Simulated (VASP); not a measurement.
A run of VASP 6.6.1 is set up as follows.

The input INCAR:

```
PREC = Accurate
ENCUT = 500
EDIFF = 1E-7
ISMEAR = 0
SIGMA = 0.02
LREAL = False
LASPH = True
NELM = 80
ALGO = Normal
ISIF = 2
LWAVE = False
LCHARG = True
GGA = PE
LELF = True
LVHAR = True
```

Contents of KPOINTS:

```
regular mesh
0
Gamma
  4 4 4
```

Contents of POSCAR:

```
TlS
1.0
    2.0013342501      1.1554708680      7.3035166733
   -2.0013342501      1.1554708680      7.3035166733
    0.0000000000     -2.3109417361      7.3035166733
Tl S
2 2
Direct
    0.5000000000      0.5000000000      0.5000000000
    0.0000000000      0.0000000000      0.0000000000
    0.2648965400      0.2648965400      0.2648965400
    0.7351034600      0.7351034600      0.7351034600
```

Potentials or basis: VASP PAW PBE potentials, release 64 (Tl_d_GW, S_GW).

Run with:

```console
$ cat potpaw_PBE.64/Tl_d_GW/POTCAR potpaw_PBE.64/S_GW/POTCAR > POTCAR
$ mpirun -np 1 vasp_std > vasp.out
```

Problem. Predict the pressure.

Solution. 1.4 GPa.

Problem. What does it give for the largest force?

Solution. 0.066 eV/Å.

Forces in eV/Å, atoms in the order of the input:
```
Tl   0.000  0.000  0.000
Tl   0.000  0.000  0.000
S    0.000  0.000 -0.066
S    0.000  0.000  0.066
```

Caveat: the k mesh is coarse (spacing up to 0.46 Å⁻¹), so the values aren't converged. The run has no spin-orbit coupling, so splittings on Tl are missing.

The PBE single point behind this (4 atoms in its input) needed 74 s (wall time) on one MPI rank of AMD EPYC 9R45 (Zen 5). The host was shared with other jobs, which can slow a run.
